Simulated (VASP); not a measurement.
# ZrPbO3 (Pm-3m) in VASP: further runs, part 2 of 3

VASP 6.6.1. Earlier steps stand in the parts before.

## 4. Single point, PBEsol

This run uses another cell than the first one, of 14.20 Å³/atom, 0.943 times its volume.

File INCAR:

```
SYSTEM = ZrPbO3
PREC = Accurate
ENCUT = 520
EDIFF = 1E-6
ISMEAR = 0
SIGMA = 0.02
LREAL = .FALSE.
LASPH = .TRUE.
NELM = 100
ALGO = Normal
ISIF = 2
LWAVE = .FALSE.
LCHARG = .FALSE.
GGA = PS
NBANDS = 30
```

File KPOINTS:

```
regular mesh
0
G
  6 6 6
  0 0 0
```

File POSCAR:

```
ZrPbO3
1.0
    4.1412871247      0.0000000000      0.0000000000
    0.0000000000      4.1412871247      0.0000000000
    0.0000000000      0.0000000000      4.1412871247
Zr Pb O
1 1 3
Direct
    0.0000000000      0.0000000000      0.0000000000
    0.5000000000      0.5000000000      0.5000000000
    0.5000000000      0.0000000000      0.0000000000
    0.0000000000      0.0000000000      0.5000000000
    0.0000000000      0.5000000000      0.0000000000
```

Potentials or basis: VASP PAW PBE potentials, release 64 (Zr_sv, Pb_d, O).

On the command line:

```sh
> cat potpaw_PBE.64/Zr_sv/POTCAR potpaw_PBE.64/Pb_d/POTCAR potpaw_PBE.64/O/POTCAR > POTCAR
> mpirun -np 1 vasp_std > vasp.out
```

OUTCAR:

```text
SYSTEM = ZrPbO3
   PREC = Accurate
   ENCUT = 520
   EDIFF = 1E-6
   ISMEAR = 0
   LREAL = .FALSE.
   LASPH = .TRUE.
   NELM = 100
   ISIF = 2
   GGA = PS

 ion  position               nearest neighbor table
   1  0.000  0.000  0.000-   3 2.07   4 2.07   5 2.07   4 2.07   5 2.07   3 2.07   2 3.59   2 3.59
                             2 3.59   2 3.59   2 3.59   2 3.59   2 3.59   2 3.59
   2  0.500  0.500  0.500-   3 2.93   4 2.93   5 2.93   3 2.93   5 2.93   3 2.93   4 2.93   3 2.93
                             4 2.93   5 2.93   5 2.93   4 2.93   1 3.59   1 3.59   1 3.59   1 3.59
   3  0.500  0.000  0.000-   1 2.07   1 2.07   2 2.93   2 2.93   2 2.93   2 2.93
   4  0.000  0.000  0.500-   1 2.07   1 2.07   2 2.93   2 2.93   2 2.93   2 2.93
   5  0.000  0.500  0.000-   1 2.07   1 2.07   2 2.93   2 2.93   2 2.93   2 2.93

  LATTYP: Found a simple cubic cell.
 ALAT       =     4.1412871247

  Lattice vectors:

 A1 = (   4.1412871247,   0.0000000000,   0.0000000000)
 A2 = (   0.0000000000,   4.1412871247,   0.0000000000)
 A3 = (   0.0000000000,   0.0000000000,   4.1412871247)

Analysis of symmetry for initial positions (statically):
=====================================================================
 Subroutine PRICEL returns:
 Original cell was already a primitive cell.

 Routine SETGRP: Setting up the symmetry group for a
 simple cubic supercell.

 Subroutine GETGRP returns: Found 48 space group operations
 (whereof 48 operations were pure point group operations)
 out of a pool of 48 trial point group operations.

The static configuration has the point symmetry O_h .

Analysis of symmetry for dynamics (positions and initial velocities):
=====================================================================
 Subroutine PRICEL returns:
 Original cell was already a primitive cell.

 Routine SETGRP: Setting up the symmetry group for a
 simple cubic supercell.

 Subroutine GETGRP returns: Found 48 space group operations
 (whereof 48 operations were pure point group operations)
 out of a pool of 48 trial point group operations.

The dynamic configuration has the point symmetry O_h .

 Subroutine INISYM returns: Found 48 space group operations
[... 123 lines left out ...]
   GGA     = PS    functional components
   LHFCALC =     F    Hartree Fock is set to
   AEXX    =    0.0000 exact exchange contribution
   IVDW    =     0    specifies the selected vdW correction
   LEPSILON=     F    determine dielectric tensor
   LRPA    =     F    only Hartree local field effects (RPA)
 non-spin polarized calculation
 Gauss-broadening in eV      SIGMA  =   0.02
  energy-cutoff  :      520.00
  volume of cell :       71.02
 maximum number of plane-waves:      1936
 NGX is ok and might be reduce to    32
   NGX = 15   NGY = 15   NGZ = 15

 number of electron      44.0000011 magnetization

 Free energy of the ion-electron system (eV)
  ---------------------------------------------------
  ext. energy  EPLUGINS =         0.00000000
  ---------------------------------------------------
  free energy    TOTEN  =       -41.09523665 eV

  energy without entropy =      -41.09523665  energy(sigma->0) =      -41.09523665

 E-fermi :   5.6181     XC(G=0): -11.2800

 val. band max:        5.4040651243   @ k =   0.5000   0.5000   0.0000
 cond. band min:       7.7329385678   @ k =   0.5000   0.0000   0.0000
 fundamental gap:      2.3288734435
 Fermi energy:         5.6180515972

 k-point     1 :       0.0000    0.0000    0.0000
  band No.  band energies     occupation
      1     -41.3397      2.00000
      2     -19.5827      2.00000
      3     -19.5827      2.00000
      4     -19.5827      2.00000
      5     -11.3337      2.00000
      6     -10.9174      2.00000
[... 649 lines left out ...]
     29      15.8891      0.00000
     30      15.8891      0.00000

------------------------ aborting loop because EDIFF is reached ----------------------------------------

  FORCE on cell =-STRESS in cart. coord.  units (eV):
  Direction    XX          YY          ZZ          XY          YZ          ZX
  --------------------------------------------------------------------------------------
  -------------------------------------------------------------------------------------
  Total        0.0901069      0.0901069      0.0901069     -0.0000000     -0.0000000     -0.0000000
  in kB        2.0326500      2.0326500      2.0326500     -0.0000000     -0.0000000     -0.0000000
  external PRESSURE =       2.0326500 kB  Pullay stress =       0.0000000 kB

 VOLUME and BASIS-vectors are now :
 -----------------------------------------------------------------------------
  energy-cutoff  :      520.00
  volume of cell :       71.02
      direct lattice vectors                 reciprocal lattice vectors
     4.141287125  0.000000000  0.000000000     0.241470821  0.000000000  0.000000000
     0.000000000  4.141287125  0.000000000     0.000000000  0.241470821  0.000000000
     0.000000000  0.000000000  4.141287125     0.000000000  0.000000000  0.241470821

 POSITION                                       TOTAL-FORCE (eV/Angst)
 -----------------------------------------------------------------------------------
      0.00000      0.00000      0.00000         0.000000      0.000000      0.000000
      2.07064      2.07064      2.07064         0.000000      0.000000      0.000000
      2.07064      0.00000      0.00000         0.000000      0.000000      0.000000
      0.00000      0.00000      2.07064         0.000000      0.000000      0.000000
      0.00000      2.07064      0.00000         0.000000      0.000000      0.000000
 -----------------------------------------------------------------------------------
    total drift:                                0.000000      0.000000     -0.000000

  FREE ENERGIE OF THE ION-ELECTRON SYSTEM (eV)
  ---------------------------------------------------
  free  energy   TOTEN  =       -41.0952366544 eV

  energy  without entropy=      -41.0952366544  energy(sigma->0) =      -41.09523665
```

OSZICAR:

```text
N       E                     dE             d eps       ncg     rms          rms(c)
DAV:   1     0.524289237444E+03    0.52429E+03   -0.22982E+04  1200   0.169E+03
DAV:   2     0.128024767713E+02   -0.51149E+03   -0.47914E+03  1310   0.472E+02
DAV:   3    -0.453535457513E+02   -0.58156E+02   -0.56603E+02  1458   0.164E+02
DAV:   4    -0.486987387685E+02   -0.33452E+01   -0.33362E+01  1976   0.357E+01
DAV:   5    -0.488029640546E+02   -0.10423E+00   -0.10416E+00  1648   0.490E+00    0.307E+01
DAV:   6    -0.413916620226E+02    0.74113E+01   -0.35796E+01  1590   0.390E+01    0.122E+01
DAV:   7    -0.411823690589E+02    0.20929E+00   -0.28396E+00  1490   0.101E+01    0.972E+00
DAV:   8    -0.411205370950E+02    0.61832E-01   -0.60494E-01  1666   0.746E+00    0.434E+00
DAV:   9    -0.410946480562E+02    0.25889E-01   -0.11532E-01  1674   0.243E+00    0.373E-01
DAV:  10    -0.410959895551E+02   -0.13415E-02   -0.10906E-02  1574   0.126E+00    0.750E-01
DAV:  11    -0.410952122628E+02    0.77729E-03   -0.27710E-03  1500   0.721E-01    0.287E-02
DAV:  12    -0.410952345400E+02   -0.22277E-04   -0.20604E-04  1748   0.844E-02    0.306E-02
DAV:  13    -0.410952369024E+02   -0.23624E-05   -0.12142E-05  1634   0.309E-02    0.280E-03
DAV:  14    -0.410952366544E+02    0.24792E-06   -0.87390E-07  1022   0.752E-03
   1 F= -.41095237E+02 E0= -.41095237E+02  d E =-.301850E-53
```

stdout:

```text
POSCAR found type information on POSCAR ZrPbO
 POSCAR found :  3 types and       5 ions
 scaLAPACK will be used
 -----------------------------------------------------------------------------
|                                                                             |
|                                                                             |
|     You enforced a specific xc type in the INCAR file but a different       |
|     I HOPE YOU KNOW WHAT YOU ARE DOING!                                     |
|                                                                             |
 -----------------------------------------------------------------------------

 LDA part: xc-table for (Slater+PW92), standard interpolation
 POSCAR, INCAR and KPOINTS ok, starting setup
 FFT: planning ... GRIDC
 FFT: planning ... GRID_SOFT
 FFT: planning ... GRID
 WAVECAR not read
 entering main loop
```

Run time: 30 s. Hardware: 1 thread of Intel Xeon Platinum 8259CL at 2.50GHz (Skylake/Cascade Lake), shared host; peak memory 0.2 GiB.

Results:

* Free energy: -41.0952 eV
* Pressure: 0.2 GPa
* Band gap on the k mesh: 2.33 eV, indirect (least direct gap 2.36 eV)

Caveat: the PAW data sets were made with another functional, which shifts forces and pressure a little; spin-orbit coupling is left out, which as a rule narrows the gap of such compounds by several tenths of an eV.

## 5. Single point, PBEsol (the relaxed cell repeated 3 times)

File INCAR:

```
SYSTEM = ZrPbO3
  ALGO = Normal
  EDIFF = 1E-6
  ENCUT = 520
  GGA = PS
  ISIF = 2
  ISMEAR = 0
  LASPH = .True.
  LCHARG = .False.
  LREAL = Auto
  LWAVE = .False.
  NBANDS = 79
  NELM = 100
  PREC = Accurate
  SIGMA = 0.05
```

File KPOINTS:

```
k-points
0
Gamma
  7 7 3
  0 0 0
```

File POSCAR:

```
ZrPbO3
1.0
    0.0000000000     -4.1412871247      0.0000000000
    0.0000000000      0.0000000000     -4.1412871247
   12.4238613742      0.0000000000      0.0000000000
Zr Pb O
3 3 9
Direct
    1.0000000000      0.0000000000      0.3333333333
    1.0000000000      0.0000000000      0.6666666667
    1.0000000000      0.0000000000      0.0000000000
    0.5000000000      0.5000000000      0.1666666667
    0.5000000000      0.5000000000      0.5000000000
    0.5000000000      0.5000000000      0.8333333333
    1.0000000000      0.0000000000      0.1666666667
    1.0000000000      0.0000000000      0.5000000000
    1.0000000000      0.0000000000      0.8333333333
    1.0000000000      0.5000000000      0.3333333333
    1.0000000000      0.5000000000      0.6666666667
    1.0000000000      0.5000000000      0.0000000000
    0.5000000000      0.0000000000      0.3333333333
    0.5000000000      0.0000000000      0.6666666667
    0.5000000000      0.0000000000      0.0000000000
```

On the command line:

```sh
> cat potpaw_PBE.64/Zr_sv/POTCAR potpaw_PBE.64/Pb_d/POTCAR potpaw_PBE.64/O/POTCAR > POTCAR
> mpirun -np 1 vasp_std > vasp.out
```

Run time: 7.4 min. Hardware: 1 thread of Intel Xeon Platinum 8259CL at 2.50GHz (Skylake/Cascade Lake), shared host; peak memory 0.42 GiB.

It converged, with:

| Item | Value |
| --- | --- |
| Free energy | -123.2926 eV |
| Pressure | 0.2 GPa |
| Band gap on the k mesh | 2.53 eV |

Levels at points of the mesh, in eV from the valence-band top:
| k point | band 64 | band 65 | band 66 | band 67 | band 68 | band 69 |
| --- | --- | --- | --- | --- | --- | --- |
| (0.00, 0.00, 0.00) | -0.32 | -0.32 | -0.32 | 3.40 | 3.40 | 3.75 |

Caveat: the PAW data sets were made with another functional, which shifts forces and pressure a little; spin-orbit coupling is left out, which as a rule narrows the gap of such compounds by several tenths of an eV; an odd mesh through Γ misses points on the zone boundary, where band edges often lie.

[end of part 2 of 3]
